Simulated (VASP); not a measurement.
# CoRh2O4: magnetic orders

Aim: compare collinear orders of CoRh2O4. The start is a computed cell from the Materials Project.

Program: VASP 6.6.1. Level of theory: PBE, DFT+U (Co d 3.5 eV, Rh d 2 eV), spin-polarised, from parallel moments; plane waves and PAW (Co, Rh_pv, O), in the first sound run; inputs show where later runs differ. Results are calculated unless marked as measured.

## 1. Starting point

It takes space group Fd-3m (No. 227, cubic). Conventional cell: a = 8.504 Å, b = 8.504 Å, c = 8.504 Å, α = 90.00°, β = 90.00°, γ = 90.00°. Nearest to Co lie 4 O at 1.97 Å. Nearest to Rh lie 6 O at 2.05 Å. O has 1 Co at 1.97 Å and 3 Rh at 2.05 Å nearest. Farther neighbours and most contacts between anions are not listed.

As a file:

```cif
data_structure
_symmetry_space_group_name_H-M 'Fd-3m:1'
_symmetry_Int_Tables_number 227
_cell_length_a 8.5036
_cell_length_b 8.5036
_cell_length_c 8.5036
_cell_angle_alpha 90.000
_cell_angle_beta 90.000
_cell_angle_gamma 90.000
_cell_volume 614.90
loop_
_atom_site_label
_atom_site_type_symbol
_atom_site_symmetry_multiplicity
_atom_site_Wyckoff_symbol
_atom_site_fract_x
_atom_site_fract_y
_atom_site_fract_z
_atom_site_occupancy
Co1 Co 8 a 0.50000 0.00000 0.50000 1
Rh1 Rh 16 d 0.37500 0.87500 0.12500 1
O1 O 32 e 0.11614 0.38386 0.11614 1
```

## 2. Magnetic order, start order ferro

Each run starts from other signs of the moments at the same geometry and cutoff; gentle mixing helps it keep them. Any wave vector in a name is a fraction of the reciprocal vectors of the first cell as typed.

File INCAR:

```
SYSTEM = CoRh2O4
PREC = Normal
ENCUT = 480
EDIFF = 1E-06
NELM = 150
ISMEAR = -1
SIGMA = 0.02
LREAL = .FALSE.
ALGO = Normal
GGA = PE
NBANDS = 85
ISPIN = 2
MAGMOM = 3 3 1 1 1 1 0 0 0 0 0 0 0 0
LDAU = .TRUE.
LDAUTYPE = 2
LDAUL = 2 2 -1
LDAUU = 3.5 2 0
LDAUJ = 0 0 0
LDAUPRINT = 1
LASPH = .TRUE.
LMAXMIX = 4
LORBIT = 11
LWAVE = .FALSE.
LCHARG = .TRUE.
KPAR = 4
AMIX = 0.2
BMIX = 1E-04
AMIX_MAG = 0.8
BMIX_MAG = 1E-04
```

File POSCAR:

```
CoRh2O4
1.0
    0.0000000000      4.2517911642      4.2517911642
    4.2517911642      0.0000000000      4.2517911642
    4.2517911642      4.2517911642      0.0000000000
Co Rh O
2 4 8
Direct
    0.5000000000      0.5000000000      0.5000000000
    0.7500000000      0.7500000000      0.7500000000
    0.1250000000      0.1250000000      0.6250000000
    0.1250000000      0.1250000000      0.1250000000
    0.1250000000      0.6250000000      0.1250000000
    0.6250000000      0.1250000000      0.1250000000
    0.8838629600      0.3484111100      0.8838629600
    0.8838629600      0.8838629600      0.8838629600
    0.8838629600      0.8838629600      0.3484111100
    0.3661370400      0.3661370300      0.9015889000
    0.3661370300      0.9015889000      0.3661370400
    0.3484111100      0.8838629600      0.8838629600
    0.3661370400      0.3661370300      0.3661370400
    0.9015889000      0.3661370400      0.3661370300
```

File KPOINTS:

```
Automatic mesh
0
Gamma
6 6 6
0 0 0
```

PAW data sets: Co, Rh_pv and O (PBE family, release 64).

On the command line:

```
mpirun -np 4 vasp_std
```

The program printed:

```text
[banner, memory and clock lines left out]
running    4 mpi-ranks, on    1 nodes
 distrk:  each k-point on    1 cores,    4 groups
 distr:  one band on    1 cores,    1 groups

 POSCAR found type information on POSCAR CoRhO
 POSCAR found :  3 types and      14 ions
 LDA part: xc-table for (Slater+PW92), standard interpolation
 POSCAR, INCAR and KPOINTS ok, starting setup
 FFT: planning ... GRIDC
 FFT: planning ... GRID_SOFT
 FFT: planning ... GRID
 WAVECAR not read
 entering main loop
       N       E                     dE             d eps       ncg     rms          rms(c)
DAV:   1     0.161704373465E+04    0.16170E+04   -0.64583E+04  5576   0.160E+03
DAV:   2     0.818729656419E+02   -0.15352E+04   -0.14261E+04  5696   0.493E+02
DAV:   3    -0.885813132843E+02   -0.17045E+03   -0.15871E+03  5677   0.170E+02
DAV:   4    -0.963703998920E+02   -0.77891E+01   -0.76006E+01  6155   0.388E+01
DAV:   5    -0.965531073475E+02   -0.18271E+00   -0.18212E+00  6472   0.623E+00    0.663E+01
DAV:   6    -0.101655950015E+03   -0.51028E+01   -0.49890E+01  7620   0.929E+01    0.769E+01
DAV:   7    -0.795117782968E+02    0.22144E+02   -0.32388E+01  7410   0.668E+01    0.321E+01
DAV:   8    -0.826745322907E+02   -0.31628E+01   -0.83270E+00  7132   0.112E+01    0.246E+01
DAV:   9    -0.839920186220E+02   -0.13175E+01   -0.14148E+00  8307   0.110E+01    0.109E+01
DAV:  10    -0.848291591227E+02   -0.83714E+00   -0.47868E-01  7168   0.585E+00    0.308E+00
DAV:  11    -0.849032317221E+02   -0.74073E-01   -0.76750E-02  7692   0.305E+00    0.134E+00
DAV:  12    -0.849102082026E+02   -0.69765E-02   -0.35515E-02  7403   0.141E+00    0.653E-01
DAV:  13    -0.849157472443E+02   -0.55390E-02   -0.44931E-03  7238   0.722E-01    0.399E-01
DAV:  14    -0.849193829604E+02   -0.36357E-02   -0.24777E-03  7736   0.469E-01    0.181E-01
DAV:  15    -0.849195324287E+02   -0.14947E-03   -0.69640E-04  6328   0.139E-01    0.674E-02
DAV:  16    -0.849195308156E+02    0.16131E-05   -0.40510E-05  6752   0.775E-02    0.338E-02
DAV:  17    -0.849195246058E+02    0.62098E-05   -0.20995E-05  7584   0.576E-02    0.136E-02
DAV:  18    -0.849195252480E+02   -0.64217E-06   -0.80588E-06  6968   0.235E-02
   1 F= -.84919525E+02 E0= -.84919525E+02  d E =-.697237E-14  mag=     6.0002
```

Run time: 56 s. Hardware: 4 MPI ranks of Intel Xeon 6975P-C (Granite Rapids), shared host; peak memory 1.5 GiB; 3.7 min of CPU time.

Lines that name or quote the potential files are left out of all logs, and their timing lines are given in words.

Parts of OUTCAR (step 2):

```text
ion  position               nearest neighbor table
   1  0.500  0.500  0.500-  13 1.97  10 1.97  11 1.97  14 1.97
   2  0.750  0.750  0.750-   8 1.97   7 1.97   9 1.97  12 1.97
   3  0.125  0.125  0.625-  11 2.05  13 2.05  12 2.05   7 2.05  14 2.05   8 2.05   4 3.01   4 3.01
                             5 3.01   6 3.01   5 3.01   6 3.01
   4  0.125  0.125  0.125-  10 2.05  11 2.05  14 2.05   9 2.05  12 2.05   7 2.05   3 3.01   5 3.01
                             6 3.01   3 3.01   5 3.01   6 3.01
   5  0.125  0.625  0.125-  14 2.05   9 2.05  12 2.05  10 2.05   8 2.05  13 2.05   4 3.01   3 3.01
                             3 3.01   4 3.01   6 3.01   6 3.01
   6  0.625  0.125  0.125-  10 2.05  13 2.05   9 2.05   7 2.05  11 2.05   8 2.05   4 3.01   3 3.01
                             5 3.01   3 3.01   4 3.01   5 3.01
   7  0.884  0.348  0.884-   2 1.97   3 2.05   6 2.05   4 2.05
   8  0.884  0.884  0.884-   2 1.97   5 2.05   6 2.05   3 2.05
   9  0.884  0.884  0.348-   2 1.97   5 2.05   6 2.05   4 2.05
  10  0.366  0.366  0.902-   1 1.97   6 2.05   4 2.05   5 2.05
  11  0.366  0.902  0.366-   1 1.97   3 2.05   4 2.05   6 2.05
  12  0.348  0.884  0.884-   2 1.97   3 2.05   5 2.05   4 2.05
  13  0.366  0.366  0.366-   1 1.97   3 2.05   6 2.05   5 2.05
  14  0.902  0.366  0.366-   1 1.97   5 2.05   4 2.05   3 2.05

  LATTYP: Found a face centered cubic cell.
 ALAT       =     8.5035823284

 Subroutine GETGRP returns: Found 48 space group operations
 (whereof 24 operations were pure point group operations)

The static configuration has the point symmetry T_d .
 The point group associated with its full space group is O_h .

 Found     16 irreducible k-points:

   k-points           NKPTS =     16   k-points in BZ     NKDIM =     16   number of bands    NBANDS=     85

   dimension x,y,z NGX =    32 NGY =   32 NGZ =   32
   dimension x,y,z NGXF=    64 NGYF=   64 NGZF=   64

   ENCUT  =  480.0 eV  35.28 Ry    5.94 a.u.  10.74 10.74 10.74*2*pi/ulx,y,z

   NELECT =     126.0000    total number of electrons

 k-points in reciprocal lattice and weights: Automatic mesh
   0.00000000  0.00000000  0.00000000       0.005
   0.16666667  0.00000000  0.00000000       0.037
   0.33333333  0.00000000  0.00000000       0.037
   0.50000000  0.00000000  0.00000000       0.019
   0.16666667  0.16666667  0.00000000       0.028
   0.33333333  0.16666667  0.00000000       0.111
   0.50000000  0.16666667  0.00000000       0.111
  -0.33333333  0.16666667  0.00000000       0.111
  -0.16666667  0.16666667  0.00000000       0.056
[...]
-0.33333333  0.33333333  0.16666667       0.111
  -0.33333333  0.50000000  0.16666667       0.056

atom =   1  type =  1  l = 2

 onsite density matrix

spin component  1

  0.9846  0.0000  0.0000 -0.0000 -0.0000
  0.0000  0.9846  0.0000 -0.0000  0.0000
  0.0000  0.0000  0.9648 -0.0000  0.0000
 -0.0000 -0.0000 -0.0000  0.9846 -0.0000
 -0.0000  0.0000  0.0000 -0.0000  0.9648

spin component  2

  0.1257 -0.0000 -0.0000  0.0000  0.0000
 -0.0000  0.1257 -0.0000  0.0000 -0.0000
 -0.0000 -0.0000  0.9537  0.0000 -0.0000
  0.0000  0.0000  0.0000  0.1257 -0.0000
  0.0000 -0.0000 -0.0000 -0.0000  0.9537

 occupancies and eigenvectors

  o =  0.1257  v =  0.0000  0.0000  0.0000  0.0000  0.0000  0.0000 -0.7153 -0.0000  0.6988 -0.0000      0.0000  0.0000  0.0000  0.0000  0.0000  0.0000  0.0000  0.0000  0.0000  0.0000
  o =  0.1257  v =  0.0000  0.0000  0.0000  0.0000  0.0000  1.0000  0.0000  0.0000  0.0000  0.0000      0.0000  0.0000  0.0000  0.0000  0.0000  0.0000  0.0000  0.0000  0.0000  0.0000
  o =  0.1257  v =  0.0000  0.0000  0.0000  0.0000  0.0000  0.0000  0.6988 -0.0000  0.7153  0.0000      0.0000  0.0000  0.0000  0.0000  0.0000  0.0000  0.0000  0.0000  0.0000  0.0000
  o =  0.9537  v =  0.0000  0.0000  0.0000  0.0000  0.0000  0.0000 -0.0000  0.9927  0.0000  0.1209      0.0000  0.0000  0.0000  0.0000  0.0000  0.0000  0.0000  0.0000  0.0000  0.0000
  o =  0.9537  v =  0.0000  0.0000  0.0000  0.0000  0.0000  0.0000  0.0000  0.1209  0.0000 -0.9927      0.0000  0.0000  0.0000  0.0000  0.0000  0.0000  0.0000  0.0000  0.0000  0.0000
  o =  0.9648  v =  0.0000 -0.0000  0.9878  0.0000 -0.1559  0.0000  0.0000  0.0000  0.0000  0.0000      0.0000  0.0000  0.0000  0.0000  0.0000  0.0000  0.0000  0.0000  0.0000  0.0000
  o =  0.9648  v =  0.0000 -0.0000  0.1559 -0.0000  0.9878  0.0000  0.0000  0.0000  0.0000  0.0000      0.0000  0.0000  0.0000  0.0000  0.0000  0.0000  0.0000  0.0000  0.0000  0.0000
  o =  0.9846  v =  1.0000  0.0000  0.0000  0.0000  0.0000  0.0000  0.0000  0.0000  0.0000  0.0000      0.0000  0.0000  0.0000  0.0000  0.0000  0.0000  0.0000  0.0000  0.0000  0.0000
  o =  0.9846  v =  0.0000  0.9549  0.0000 -0.2969 -0.0000  0.0000  0.0000  0.0000  0.0000  0.0000      0.0000  0.0000  0.0000  0.0000  0.0000  0.0000  0.0000  0.0000  0.0000  0.0000
  o =  0.9846  v =  0.0000 -0.2969  0.0000 -0.9549 -0.0000  0.0000  0.0000  0.0000  0.0000  0.0000      0.0000  0.0000  0.0000  0.0000  0.0000  0.0000  0.0000  0.0000  0.0000  0.0000

atom =   2  type =  1  l = 2

 onsite density matrix

spin component  1

  0.9846 -0.0000 -0.0000  0.0000 -0.0000
 -0.0000  0.9846 -0.0000  0.0000  0.0000
 -0.0000 -0.0000  0.9648  0.0000  0.0000
  0.0000  0.0000  0.0000  0.9846 -0.0000
 -0.0000  0.0000  0.0000 -0.0000  0.9648

spin component  2

  0.1257  0.0000  0.0000 -0.0000  0.0000
  0.0000  0.1257 -0.0000  0.0000 -0.0000
  0.0000 -0.0000  0.9537  0.0000 -0.0000
 -0.0000  0.0000  0.0000  0.1257  0.0000
  0.0000 -0.0000 -0.0000  0.0000  0.9537

 occupancies and eigenvectors

  o =  0.1257  v =  0.0000  0.0000  0.0000  0.0000  0.0000  0.0000 -0.9707  0.0000  0.2401 -0.0000      0.0000  0.0000  0.0000  0.0000  0.0000  0.0000  0.0000  0.0000  0.0000  0.0000
  o =  0.1257  v =  0.0000  0.0000  0.0000  0.0000  0.0000  0.0000 -0.2401  0.0000 -0.9707  0.0000      0.0000  0.0000  0.0000  0.0000  0.0000  0.0000  0.0000  0.0000  0.0000  0.0000
  o =  0.1257  v =  0.0000  0.0000  0.0000  0.0000  0.0000  1.0000  0.0000  0.0000  0.0000  0.0000      0.0000  0.0000  0.0000  0.0000  0.0000  0.0000  0.0000  0.0000  0.0000  0.0000
  o =  0.9537  v =  0.0000  0.0000  0.0000  0.0000  0.0000  0.0000  0.0000  1.0000 -0.0000  0.0073      0.0000  0.0000  0.0000  0.0000  0.0000  0.0000  0.0000  0.0000  0.0000  0.0000
  o =  0.9537  v =  0.0000  0.0000  0.0000  0.0000  0.0000  0.0000  0.0000  0.0073 -0.0000 -1.0000      0.0000  0.0000  0.0000  0.0000  0.0000  0.0000  0.0000  0.0000  0.0000  0.0000
  o =  0.9648  v =  0.0000 -0.0000  0.9911 -0.0000 -0.1331  0.0000  0.0000  0.0000  0.0000  0.0000      0.0000  0.0000  0.0000  0.0000  0.0000  0.0000  0.0000  0.0000  0.0000  0.0000
[...]
o =  0.9152  v =  0.0000  0.0000  0.0000  0.0000  0.0000  0.5774 -0.5774 -0.0000  0.5774 -0.0000      0.0000  0.0000  0.0000  0.0000  0.0000  0.0000  0.0000  0.0000  0.0000  0.0000
  o =  0.9238  v =  0.0000  0.0000  0.0000  0.0000  0.0000 -0.0754  0.6663 -0.0015  0.7417 -0.0159      0.0000  0.0000  0.0000  0.0000  0.0000  0.0000  0.0000  0.0000  0.0000  0.0000
  o =  0.9238  v =  0.0000  0.0000  0.0000  0.0000  0.0000 -0.8129 -0.4717 -0.0159  0.3412  0.0015      0.0000  0.0000  0.0000  0.0000  0.0000  0.0000  0.0000  0.0000  0.0000  0.0000
  o =  0.9267  v =  0.5774 -0.5774  0.0000  0.5774  0.0000  0.0000  0.0000  0.0000  0.0000  0.0000      0.0000  0.0000  0.0000  0.0000  0.0000  0.0000  0.0000  0.0000  0.0000  0.0000
  o =  0.9274  v = -0.0000  0.7071  0.0000  0.7071  0.0025  0.0000  0.0000  0.0000  0.0000  0.0000      0.0000  0.0000  0.0000  0.0000  0.0000  0.0000  0.0000  0.0000  0.0000  0.0000
  o =  0.9274  v = -0.8165 -0.4082  0.0025  0.4082  0.0000  0.0000  0.0000  0.0000  0.0000  0.0000      0.0000  0.0000  0.0000  0.0000  0.0000  0.0000  0.0000  0.0000  0.0000  0.0000

 average (electrostatic) potential at core
       1 -82.0307       2 -82.0307       3 -75.4796       4 -75.4796       5 -75.4796
       6 -75.4796       7 -69.1314       8 -69.1314       9 -69.1314      10 -69.1314
      11 -69.1314      12 -69.1314      13 -69.1314      14 -69.1314

 E-fermi :   7.0914

 spin component 1
 k-point     1 :       0.0000    0.0000    0.0000
  band No.  band energies     occupation
    ...
     62       5.7618      1.00000
     63       5.7618      1.00000
     64       6.1877      1.00000
     65       6.1877      1.00000
     66       6.1877      1.00000
     67       9.5837      0.00000
     68       9.5837      0.00000
     69       9.5837      0.00000
     70       9.6205      0.00000
     71       9.6808      0.00000
    ...

 k-point     2 :       0.1667    0.0000    0.0000
  band No.  band energies     occupation
    ...
     62       5.8051      1.00000
     63       5.8052      1.00000
     64       6.1669      1.00000
     65       6.1669      1.00000
     66       6.1988      1.00000
     67       9.4619      0.00000
     68       9.5111      0.00000
     69       9.5112      0.00000
     70       9.5754      0.00000
     71       9.5755      0.00000
    ...

 k-point     3 :       0.3333    0.0000    0.0000
  band No.  band energies     occupation
    ...
     62       5.8905      1.00000
     63       5.8906      1.00000
     64       6.1335      1.00000
     65       6.1335      1.00000
     66       6.1996      1.00000
     67       9.2356      0.00000
     68       9.3446      0.00000
     69       9.3447      0.00000
     70       9.3592      0.00000
     71       9.3592      0.00000
    ...

 k-point     4 :       0.5000    0.0000    0.0000
  band No.  band energies     occupation
    ...
     62       5.9086      1.00000
     63       5.9087      1.00000
     64       6.1288      1.00000
     65       6.1288      1.00000
     66       6.1919      1.00000
     67       9.1263      0.00000
     68       9.2377      0.00000
     69       9.2377      0.00000
     70       9.2764      0.00000
     71       9.2764      0.00000
    ...

 k-point     5 :       0.1667    0.1667    0.0000
  band No.  band energies     occupation
    ...
     62       5.8176      1.00000
     63       5.8176      1.00000
     64       6.1616      1.00000
     65       6.2154      1.00000
     66       6.2154      1.00000
     67       9.2231      0.00000
     68       9.3620      0.00000
     69       9.5237      0.00000
     70       9.5237      0.00000
     71       9.6244      0.00000
    ...

 k-point     6 :       0.3333    0.1667    0.0000
  band No.  band energies     occupation
    ...
     62       5.8876      1.00000
     63       5.9328      1.00000
     64       6.1798      1.00000
     65       6.2519      1.00000
     66       6.2667      1.00000
     67       8.9386      0.00000
     68       9.1371      0.00000
     69       9.3351      0.00000
     70       9.3558      0.00000
     71       9.5224      0.00000
    ...

  Total        5.1795662      5.1795662      5.1795662     -0.0000000      0.0000000     -0.0000000
  in kB       53.9831473     53.9831473     53.9831473     -0.0000000      0.0000000     -0.0000000
  external PRESSURE =      53.9831473 kB  Pullay stress =       0.0000000 kB

  energy-cutoff  :      480.00
  volume of cell :      153.73
      direct lattice vectors                 reciprocal lattice vectors
     0.000000000  4.251791164  4.251791164    -0.117597497  0.117597497  0.117597497
     4.251791164  0.000000000  4.251791164     0.117597497 -0.117597497  0.117597497
     4.251791164  4.251791164  0.000000000     0.117597497  0.117597497 -0.117597497

 POSITION                                       TOTAL-FORCE (eV/Angst)
 -----------------------------------------------------------------------------------
      4.25179      4.25179      4.25179         0.000000      0.000000      0.000000
      6.37769      6.37769      6.37769         0.000000      0.000000      0.000000
      3.18884      3.18884      1.06295         0.000000      0.000000      0.000000
      1.06295      1.06295      1.06295         0.000000      0.000000      0.000000
      3.18884      1.06295      3.18884         0.000000      0.000000      0.000000
      1.06295      3.18884      3.18884         0.000000      0.000000      0.000000
      5.23937      7.51600      5.23937        -0.086022      0.086022     -0.086022
      7.51600      7.51600      7.51600         0.086022      0.086022      0.086022
      5.23937      5.23937      7.51600        -0.086022     -0.086022      0.086022
      5.39011      5.39011      3.11348         0.086022      0.086022     -0.086022
      5.39011      3.11348      5.39011         0.086022     -0.086022      0.086022
      7.51600      5.23937      5.23937         0.086022     -0.086022     -0.086022
      3.11348      3.11348      3.11348        -0.086022     -0.086022     -0.086022
      3.11348      5.39011      5.39011        -0.086022      0.086022      0.086022
 -----------------------------------------------------------------------------------
    total drift:                                0.000049     -0.000000      0.000049

  FREE ENERGIE OF THE ION-ELECTRON SYSTEM (eV)
  ---------------------------------------------------
  free  energy   TOTEN  =       -84.9195252480 eV

  energy  without entropy=      -84.9195252480  energy(sigma->0) =      -84.91952525

 total charge
# of ion       s       p       d       tot
------------------------------------------
    1        0.340   0.406   7.143   7.889
    2        0.340   0.406   7.143   7.889
    3        0.325   6.306   7.080  13.711
    4        0.325   6.306   7.080  13.711
    5        0.325   6.306   7.080  13.711
    6        0.325   6.306   7.080  13.711
    7        1.557   3.442   0.000   4.999
    8        1.557   3.442   0.000   4.999
    9        1.557   3.442   0.000   4.999
   10        1.557   3.442   0.000   4.999
   11        1.557   3.442   0.000   4.999
   12        1.557   3.442   0.000   4.999
   13        1.557   3.442   0.000   4.999
   14        1.557   3.442   0.000   4.999
--------------------------------------------------
tot         14.436  53.573  42.605 110.614

 magnetization (x)
# of ion       s       p       d       tot
------------------------------------------
    1        0.015   0.045   2.597   2.657
    2        0.015   0.045   2.597   2.657
    3        0.003   0.004   0.044   0.051
    4        0.003   0.004   0.044   0.051
    5        0.003   0.004   0.044   0.051
    6        0.003   0.004   0.044   0.051
    7        0.005   0.034   0.000   0.039
    8        0.005   0.034   0.000   0.039
    9        0.005   0.034   0.000   0.039
   10        0.005   0.034   0.000   0.039
   11        0.005   0.034   0.000   0.039
   12        0.005   0.034   0.000   0.039
   13        0.005   0.034   0.000   0.039
   14        0.005   0.034   0.000   0.039
--------------------------------------------------
tot          0.081   0.375   5.372   5.828

[... 6 further parts left out ...]
```

The magnetic state follows from one typed start and may not be the lowest. The gap is read on the k-mesh alone, so it is an upper bound where the band edges lie off the mesh.

Numbers from this step:

```yaml
electronic_cycles: 18
electrons: 126
free_energy_toten: -84.9195 eV
fermi_energy: 7.091 eV
moment_of_the_cell_from_the_last_line_of_the_log: 6.000 μB
metallic: no
gap_on_the_k_mesh: 1.454 eV
least_direct_gap_on_the_k_mesh: 1.454 eV
```

Spin moment in the PAW sphere by atom:

| atom | spin moment in the PAW sphere (μB) |
| --- | --- |
| Co1 | 2.66 |
| Co2 | 2.66 |
| Rh3 | 0.05 |
| Rh4 | 0.05 |
| Rh5 | 0.05 |
| Rh6 | 0.05 |
| O7 | 0.04 |
| O8 | 0.04 |
| O9 | 0.04 |
| O10 | 0.04 |
| O11 | 0.04 |
| O12 | 0.04 |
| O13 | 0.04 |
| O14 | 0.04 |

Force by atom:

| atom | x (eV/Å) | y (eV/Å) | z (eV/Å) | size |
| --- | --- | --- | --- | --- |
| Co1 | 0.000 | 0.000 | 0.000 | 0.000 |
| Co2 | 0.000 | 0.000 | 0.000 | 0.000 |
| Rh3 | 0.000 | 0.000 | 0.000 | 0.000 |
| Rh4 | 0.000 | 0.000 | 0.000 | 0.000 |
| Rh5 | 0.000 | 0.000 | 0.000 | 0.000 |
| Rh6 | 0.000 | 0.000 | 0.000 | 0.000 |
| O7 | -0.086 | 0.086 | -0.086 | 0.149 |
| O8 | 0.086 | 0.086 | 0.086 | 0.149 |
| O9 | -0.086 | -0.086 | 0.086 | 0.149 |
| O10 | 0.086 | 0.086 | -0.086 | 0.149 |
| O11 | 0.086 | -0.086 | 0.086 | 0.149 |
| O12 | 0.086 | -0.086 | -0.086 | 0.149 |
| O13 | -0.086 | -0.086 | -0.086 | 0.149 |
| O14 | -0.086 | 0.086 | 0.086 | 0.149 |

(Part 1 of 3 ends here.)

[Lines on the potential files, build, host, timing and source positions are cut from VASP's logs without a mark.]

[Logs are printed without paths, hosts, clocks, repeated set-up lines and the standing remarks that a program may print on its own settings, such as how far it seeks lower states.]

[Hosts, paths, dates, database ids (printed as entryN), source tags and the programs' standing remarks are cut or masked in the printed files.]

[Runs that stopped without an error message from VASP are left out.]

[In band tables of VASP the shares of atoms and orbitals are scaled to a sum of 1 inside the atoms' spheres.]
